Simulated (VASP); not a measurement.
## YSi2Ir2: the relaxed cell at several levels

Which functional gives the lattice of YSi2Ir2 as experiment finds it, and is a dearer one worth its cost? The levels: PBEsol, LDA, PBE, r2SCAN and PBEsol + D3(BJ). The start is a cell from a database of measured crystal structures.

Calculated with VASP 6.6.1; PBEsol; plane waves and PAW (Y_sv, Si, Ir), in the first sound run; inputs show where later runs differ.

The experiments to compare with:

For YIr2Si2, ThCr2Si2-type (low-temperature polymorph) (annealed at 900 C and slowly cooled, 300 K), “Superconductivity in the YIr2Si2 and LaIr2Si2 Polymorphs” (2012, arxiv:1205.6667) gives, by powder XRD, Rietveld: lattice constant a 4.0483 ± 0.0002 Å.

The database entry behind the starting cell differs from later determinations by our own check (c about 0.9 % long), so it need not match the best structure at ambient conditions.

## 1. The structure

Before any relaxation, the start is as follows. The structure is tetragonal, space group I4/mmm (No. 139). Conventional cell: a = 4.050 Å, b = 4.050 Å, c = 9.905 Å, α = 90.00°, β = 90.00°, γ = 90.00°. Nearest to Y lie 10 Si at 3.12 to 3.71 Å and 8 Ir at 3.20 Å. Si has 4 Ir at 2.37 Å and 1 Si at 2.48 Å and 5 Y at 3.12 to 3.71 Å nearest. Nearest to Ir lie 4 Si at 2.37 Å and 4 Ir at 2.86 Å and 4 Y at 3.20 Å. Farther neighbours are not listed.

## 2. Relaxation with PBEsol

Properties are meant for the cell that this level of theory prefers, so cell and atoms are relaxed first (ISIF = 3) until forces and stress are small; EDIFFG sets the threshold. PBEsol restores the gradient expansion of exchange and is tuned for the cells of solids.

INCAR

```
SYSTEM = YSi2Ir2
PREC = Accurate
ENCUT = 520
EDIFF = 1E-06
NELM = 100
ISMEAR = -1
SIGMA = 0.05
LREAL = .FALSE.
ALGO = Normal
GGA = PS
NBANDS = 24
LASPH = .TRUE.
LORBIT = 11
LWAVE = .FALSE.
LCHARG = .FALSE.
KPAR = 2
IBRION = 2
NSW = 60
ISIF = 3
EDIFFG = -0.01
```

POSCAR

```
YSi2Ir2
1.0
    0.0000000000     -4.0500000000      0.0000000000
   -4.0500000000      0.0000000000      0.0000000000
    2.0250000000     -2.0250000000     -4.9525000000
Y Si Ir
1 2 2
Direct
    0.0000000000      0.0000000000      0.0000000000
    0.3750000000      0.6250000000      0.2500000000
    0.6250000000      0.3750000000      0.7500000000
    0.7500000000      0.7500000000      0.5000000000
    0.2500000000      0.2500000000      0.5000000000
```

KPOINTS

```
Automatic mesh
0
Gamma
6 6 6
0 0 0
```

The projector-augmented-wave data sets are Y_sv, Si and Ir (PBE family, release 64).

On the command line:

```bash
mpirun -np 2 vasp_std
```

The log of the run:

```text
[banner, memory and clock lines left out]
running    2 mpi-ranks, on    1 nodes
 distrk:  each k-point on    1 cores,    2 groups
 distr:  one band on    1 cores,    1 groups

 POSCAR found type information on POSCAR Y SiIr
 POSCAR found :  3 types and       5 ions
|                                                                             |
|               ----> ADVICE to this user running VASP <----                  |
|                                                                             |
|     You enforced a specific xc type in the INCAR file but a different       |
|     [... a line on the potential file left out ...]
|     I HOPE YOU KNOW WHAT YOU ARE DOING!                                     |
|                                                                             |

 LDA part: xc-table for (Slater+PW92), standard interpolation
 POSCAR, INCAR and KPOINTS ok, starting setup
 FFT: planning ... GRIDC
 FFT: planning ... GRID_SOFT
 FFT: planning ... GRID
 WAVECAR not read
 entering main loop
       N       E                     dE             d eps       ncg     rms          rms(c)
DAV:   1     0.262027336787E+03    0.26203E+03   -0.16891E+04  1440   0.147E+03
DAV:   2    -0.245075965821E+02   -0.28653E+03   -0.27368E+03  1448   0.390E+02
DAV:   3    -0.452508829842E+02   -0.20743E+02   -0.20365E+02  2104   0.889E+01
DAV:   4    -0.459924219863E+02   -0.74154E+00   -0.74025E+00  2208   0.182E+01
DAV:   5    -0.460155149983E+02   -0.23093E-01   -0.23088E-01  2056   0.243E+00    0.381E+01
DAV:   6    -0.440164676529E+02    0.19990E+01   -0.83420E+00  2352   0.242E+01    0.194E+01
DAV:   7    -0.436989213348E+02    0.31755E+00   -0.20694E+00  2320   0.992E+00    0.121E+01
DAV:   8    -0.436182560899E+02    0.80665E-01   -0.56792E-01  2256   0.660E+00    0.247E+00
DAV:   9    -0.436079109678E+02    0.10345E-01   -0.63608E-02  1960   0.171E+00    0.487E-01
DAV:  10    -0.436076690320E+02    0.24194E-03   -0.54596E-03  2176   0.591E-01    0.171E-01
DAV:  11    -0.436076301716E+02    0.38860E-04   -0.41241E-04  2224   0.149E-01    0.819E-02
DAV:  12    -0.436076302302E+02   -0.58643E-07   -0.37299E-05  2048   0.497E-02    0.199E-02
DAV:  13    -0.436076294901E+02    0.74012E-06   -0.48265E-06  1872   0.158E-02
   1 F= -.43607629E+02 E0= -.43601204E+02  d E =-.436076E+02
 curvature:   0.00 expect dE= 0.000E+00 dE for cont linesearch  0.000E+00
 trial: gam= 0.00000 g(F)=  0.764E-01 g(S)=  0.353E-02 ort = 0.000E+00 (trialstep = 0.100E+01)
 search vector abs. value=  0.799E-01
 bond charge predicted
       N       E                     dE             d eps       ncg     rms          rms(c)
DAV:   1    -0.436470004085E+02   -0.39370E-01   -0.16870E+00  1456   0.935E+00    0.163E+00
DAV:   2    -0.436351684432E+02    0.11832E-01   -0.16817E-01  2128   0.313E+00    0.705E-01
DAV:   3    -0.436305966966E+02    0.45717E-02   -0.16326E-02  2072   0.995E-01    0.440E-01
DAV:   4    -0.436292743081E+02    0.13224E-02   -0.94571E-03  2400   0.544E-01    0.224E-01
DAV:   5    -0.436292806117E+02   -0.63035E-05   -0.43379E-04  1840   0.135E-01    0.164E-01
DAV:   6    -0.436293368745E+02   -0.56263E-04   -0.22516E-04  2168   0.888E-02    0.570E-02
DAV:   7    -0.436293370560E+02   -0.18144E-06   -0.17893E-05  1912   0.244E-02    0.409E-02
DAV:   8    -0.436293366532E+02    0.40275E-06   -0.14397E-06  1432   0.610E-03
   2 F= -.43629337E+02 E0= -.43621977E+02  d E =-.217072E-01
[...]
3 F= -.43635088E+02 E0= -.43628089E+02  d E =-.274582E-01
[...]
4 F= -.43632913E+02 E0= -.43625462E+02  d E =0.217449E-02
[...]
5 F= -.43641247E+02 E0= -.43634062E+02  d E =-.615887E-02
[...]
6 F= -.43641244E+02 E0= -.43634056E+02  d E =-.615645E-02
 curvature:  -0.28 expect dE=-0.133E-04 dE for cont linesearch -0.188E-05
 ZBRENT: accuracy reached
 trial: gam= 0.00349 g(F)=  0.169E-04 g(S)=  0.304E-04 ort =-0.501E-03 (trialstep = 0.839E+00)
 search vector abs. value=  0.442E-04
 bond charge predicted
       N       E                     dE             d eps       ncg     rms          rms(c)
DAV:   1    -0.436413126254E+02   -0.68383E-04   -0.19622E-03  1456   0.323E-01    0.516E-02
DAV:   2    -0.436412716752E+02    0.40950E-04   -0.17779E-04  2168   0.114E-01    0.186E-02
DAV:   3    -0.436412644030E+02    0.72722E-05   -0.19803E-05  2072   0.382E-02    0.904E-03
DAV:   4    -0.436412622148E+02    0.21882E-05   -0.79838E-06  2112   0.172E-02    0.502E-03
DAV:   5    -0.436412623815E+02   -0.16674E-06   -0.50661E-07   976   0.499E-03
   7 F= -.43641262E+02 E0= -.43634070E+02  d E =-.182669E-04
 trial-energy change:   -0.000018  1 .order   -0.000018   -0.000038    0.000003
 step:   0.7754(harm=  0.7754)  dis= 0.00044  next Energy=   -43.641262 (dE=-0.177E-04)
 reached required accuracy - stopping structural energy minimisation
```

Elapsed: 3.7 min, on 2 MPI ranks of Intel Xeon Platinum 8488C (Sapphire Rapids), shared host; peak memory 0.48 GiB.

Lines that name or quote the potential files are left out of all logs, and their timing lines are given in words.

OUTCAR, selected parts (step 2):

```text
ion  position               nearest neighbor table
   1  0.000  0.000  0.000-   3 3.12   3 3.12   2 3.12   2 3.12   3 3.12   3 3.12   2 3.12   2 3.12
                             5 3.20   4 3.20   4 3.20   5 3.20   5 3.20   4 3.20   5 3.20   4 3.20
   2  0.375  0.625  0.250-   5 2.37   4 2.37   5 2.37   4 2.37   3 2.48   1 3.12   1 3.12   1 3.12
                             1 3.12   1 3.71
   3  0.625  0.375  0.750-   5 2.37   4 2.37   5 2.37   4 2.37   2 2.48   1 3.12   1 3.12   1 3.12
                             1 3.12   1 3.71
   4  0.750  0.750  0.500-   2 2.37   3 2.37   2 2.37   3 2.37   5 2.86   5 2.86   5 2.86   5 2.86
                             1 3.20   1 3.20   1 3.20   1 3.20
   5  0.250  0.250  0.500-   2 2.37   3 2.37   2 2.37   3 2.37   4 2.86   4 2.86   4 2.86   4 2.86
                             1 3.20   1 3.20   1 3.20   1 3.20

  LATTYP: Found a body centered tetragonal cell.
 ALAT       =     4.0500000000
 C/A-ratio  =     2.4456790123

 Subroutine GETGRP returns: Found 16 space group operations
 (whereof 16 operations were pure point group operations)

The static configuration has the point symmetry D_4h.

 Found     30 irreducible k-points:

   k-points           NKPTS =     30   k-points in BZ     NKDIM =     30   number of bands    NBANDS=     24

   dimension x,y,z NGX =    30 NGY =   30 NGZ =   48
   dimension x,y,z NGXF=    60 NGYF=   60 NGZF=   96

   ENCUT  =  520.0 eV  38.22 Ry    6.18 a.u.   7.53  7.53 10.64*2*pi/ulx,y,z

   NELECT =      37.0000    total number of electrons

 k-points in reciprocal lattice and weights: Automatic mesh
   0.00000000  0.00000000  0.00000000       0.005
   0.16666667  0.00000000 -0.00000000       0.037
   0.33333333  0.00000000 -0.00000000       0.037
   0.50000000  0.00000000  0.00000000       0.019
   0.16666667  0.16666667  0.00000000       0.019
   0.33333333  0.16666667 -0.00000000       0.074
   0.50000000  0.16666667  0.00000000       0.074
  -0.33333333  0.16666667  0.00000000       0.074
  -0.16666667  0.16666667  0.00000000       0.037
[...]
-0.16666667  0.16666667  0.33333333       0.019
   0.00000000  0.00000000  0.50000000       0.005

 average (electrostatic) potential at core
       1 -31.8806       2 -80.8093       3 -80.8093       4 -50.0553       5 -50.0553

 E-fermi :   8.3897

 k-point     1 :       0.0000    0.0000    0.0000
  band No.  band energies     occupation
    ...
     15       6.2237      2.00000
     16       7.2406      2.00000
     17       7.2406      2.00000
     18       7.2944      2.00000
     19       7.7131      2.00000
     20       9.1018      0.00000
     21      10.6970      0.00000
     22      10.6970      0.00000
     23      11.0144      0.00000
     24      12.0259      0.00000

 k-point     2 :       0.1667    0.0000   -0.0000
  band No.  band energies     occupation
    ...
     15       6.4674      2.00000
     16       6.7723      2.00000
     17       6.9343      2.00000
     18       7.0568      2.00000
     19       7.7988      1.99999
     20       9.2226      0.00000
     21       9.7439      0.00000
     22      10.3820      0.00000
     23      12.5604      0.00000
     24      12.6310      0.00000

 k-point     3 :       0.3333    0.0000   -0.0000
  band No.  band energies     occupation
    ...
     14       5.6899      2.00000
     15       5.8333      2.00000
     16       5.9972      2.00000
     17       6.1147      2.00000
     18       6.9946      2.00000
     19       8.5468      0.08276
     20       8.7253      0.00243
     21      10.5054      0.00000
     22      10.7264      0.00000
     23      12.5627      0.00000
    ...

  Total        0.0264847      0.0264847      0.0208026      0.0000000     -0.0000000     -0.0000000
  in kB        0.5247440      0.5247440      0.4121647      0.0000000     -0.0000000     -0.0000000
  external PRESSURE =       0.4872176 kB  Pullay stress =       0.0000000 kB

  energy-cutoff  :      520.00
  volume of cell :       80.86
      direct lattice vectors                 reciprocal lattice vectors
     0.000000000 -4.041162903 -0.000000000    -0.000000000 -0.247453524  0.100977641
    -4.041162903 -0.000000000 -0.000000000    -0.247453524  0.000000000 -0.100977641
     2.020581451 -2.020581451 -4.951591201     0.000000000  0.000000000 -0.201955283

 POSITION                                       TOTAL-FORCE (eV/Angst)
 -----------------------------------------------------------------------------------
      0.00000     -0.00000     -0.00000        -0.000000      0.000000      0.000000
     -2.02058     -2.02058     -1.20003         0.000000     -0.000000      0.000378
      0.00000     -4.04116     -3.75156        -0.000000      0.000000     -0.000378
     -2.02058     -4.04116     -2.47580         0.000000      0.000000      0.000000
      0.00000     -2.02058     -2.47580        -0.000000     -0.000000      0.000000
 -----------------------------------------------------------------------------------
    total drift:                               -0.000000     -0.000000     -0.000000

  FREE ENERGIE OF THE ION-ELECTRON SYSTEM (eV)
  ---------------------------------------------------
  free  energy   TOTEN  =       -43.6412623815 eV

  energy  without entropy=      -43.6268767667  energy(sigma->0) =      -43.63406957

 reached required accuracy - stopping structural energy minimisation

 total charge
# of ion       s       p       d       f       tot
--------------------------------------------------
    1        2.169   6.369   1.016   0.048   9.604
    2        0.732   0.933   0.000   0.000   1.664
    3        0.732   0.933   0.000   0.000   1.664
    4        0.672   0.739   7.222   0.000   8.633
    5        0.672   0.739   7.222   0.000   8.633
--------------------------------------------------
tot          4.977   9.713  15.461   0.048  30.199

[... 3 further parts left out ...]
```

This run has no spin polarisation. Its electron count is odd, so without a moment it is a metal by construction. The k-mesh is coarse for a metal. The PAW data sets were made with PBE, which is usual practice but a small mismatch for other functionals. The run keeps the 16 symmetry operations of its start, so it cannot find a distortion of lower symmetry.

Step by step:

```csv
step,energy less that of the first step (eV),largest force (eV/Å),pressure (GPa),volume (Å³)
1,0.0000,0.8898,0.65,81.23
2,-0.0217,0.2586,-2.95,82.01
3,-0.0275,0.1034,-1.88,81.77
4,-0.0253,0.1595,2.19,79.91
5,-0.0336,0.0106,-0.04,80.90
6,-0.0336,0.0132,-0.01,80.88
7,-0.0336,0.0004,0.05,80.86
```

```csv
"conventional cell, symmetrised",before,after,change
a (Å),4.050,4.041,-0.2 %
b (Å),4.050,4.041,-0.2 %
c (Å),9.905,9.903,-0.0 %
volume (Å³/atom),16.25,16.17,-0.5 %
```

The atoms that moved most (Å, as changes of fractional coordinates times the final cell):

```
atom     dx     dy      dz  length
 Si2  0.000  0.000   0.038   0.038
 Si3  0.000  0.000  -0.038   0.038
```

Final coordinates:

```cif
data_structure
_symmetry_space_group_name_H-M 'P 1'
_symmetry_Int_Tables_number 1
_cell_length_a 4.0412
_cell_length_b 4.0412
_cell_length_c 5.7170
_cell_angle_alpha 110.698
_cell_angle_beta 69.302
_cell_angle_gamma 90.000
_cell_volume 80.86
loop_
_atom_site_label
_atom_site_type_symbol
_atom_site_fract_x
_atom_site_fract_y
_atom_site_fract_z
_atom_site_occupancy
Y1 Y 0.00000 0.00000 0.00000 1
Si2 Si 0.37882 0.62118 0.24235 1
Si3 Si 0.62118 0.37882 0.75765 1
Ir4 Ir 0.75000 0.75000 0.50000 1
Ir5 Ir 0.25000 0.25000 0.50000 1
```

This step gave:

```yaml
electrons: 37
bands: 24
irreducible_k_points: 30
symmetry_operations: 16
free_energy_toten: -43.64 eV
energy_at_zero_smearing: -43.63 eV
fermi_energy: 8.390 eV
pressure: 0.04872 GPa
metallic: yes
scf_cycles_over_all_ionic_steps: 56
```

It ends with forces under 0.001 eV/Å and a pressure of 0.05 GPa. The volume lies -0.5 % from that of the database's start, which holds the thermal and zero-point expansion of its experiment. The conventional cell has a = 4.041 and c = 9.903 Å.

(Part 1 of 3 ends here.)

[Lines on the potential files, build, host, timing and source positions are cut from VASP's logs without a mark.]

[Logs are printed without paths, hosts, clocks, repeated set-up lines and the standing remarks that a program may print on its own settings, such as how far it seeks lower states.]

[Hosts, paths, dates, database ids (printed as entryN), source tags and the programs' standing remarks are cut or masked in the printed files.]

[A measured line is paired with the nearest computed mode of its activity, which favours agreement.]

[In band tables of VASP the shares of atoms and orbitals are scaled to a sum of 1 inside the atoms' spheres.]
